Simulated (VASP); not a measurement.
A run of VASP 6.6.1:

File INCAR:

```
SYSTEM = HfTaCN
PREC = Accurate
ENCUT = 520
EDIFF = 1E-7
ISMEAR = -1
SIGMA = 0.05
LREAL = .False.
LASPH = .True.
NELM = 80
ALGO = Normal
ISIF = 2
LWAVE = .False.
LCHARG = .False.
GGA = PS
NBANDS = 23
```

The input KPOINTS:

```
Automatic mesh
0
Gamma
  10 10 10
  0 0 0
```

POSCAR

```
HfTaCN
1.0
    1.5969572348      0.9220036894      5.2386643376
   -1.5969572348      0.9220036894      5.2386643376
    0.0000000000     -1.8440073788      5.2386643376
Ta Hf N C
1 1 1 1
Direct
    0.2536610000      0.2536610000      0.2536610000
    0.7470770000      0.7470770000      0.7470770000
    0.5017360000      0.5017360000      0.5017360000
    0.9975260000      0.9975260000      0.9975260000
```

Potentials or basis: VASP PAW PBE potentials, release 64 (Ta_pv, Hf_pv, N, C).

The run is started by

```console
$ cat potpaw_PBE.64/Ta_pv/POTCAR potpaw_PBE.64/Hf_pv/POTCAR potpaw_PBE.64/N/POTCAR potpaw_PBE.64/C/POTCAR > POTCAR
$ mpirun -np 1 vasp_std > vasp.out
```

Hardware: 1 thread of Intel(R) Xeon(R) 6975P-C (Granite Rapids) (shared host).

**Question.** How long does it take, and how much memory?

**Answer.** Wall time 2.7 min on 1 thread of Intel(R) Xeon(R) 6975P-C (Granite Rapids) (shared host), peak memory 0.36 GiB. Counts: scf iterations 16, k points 116.
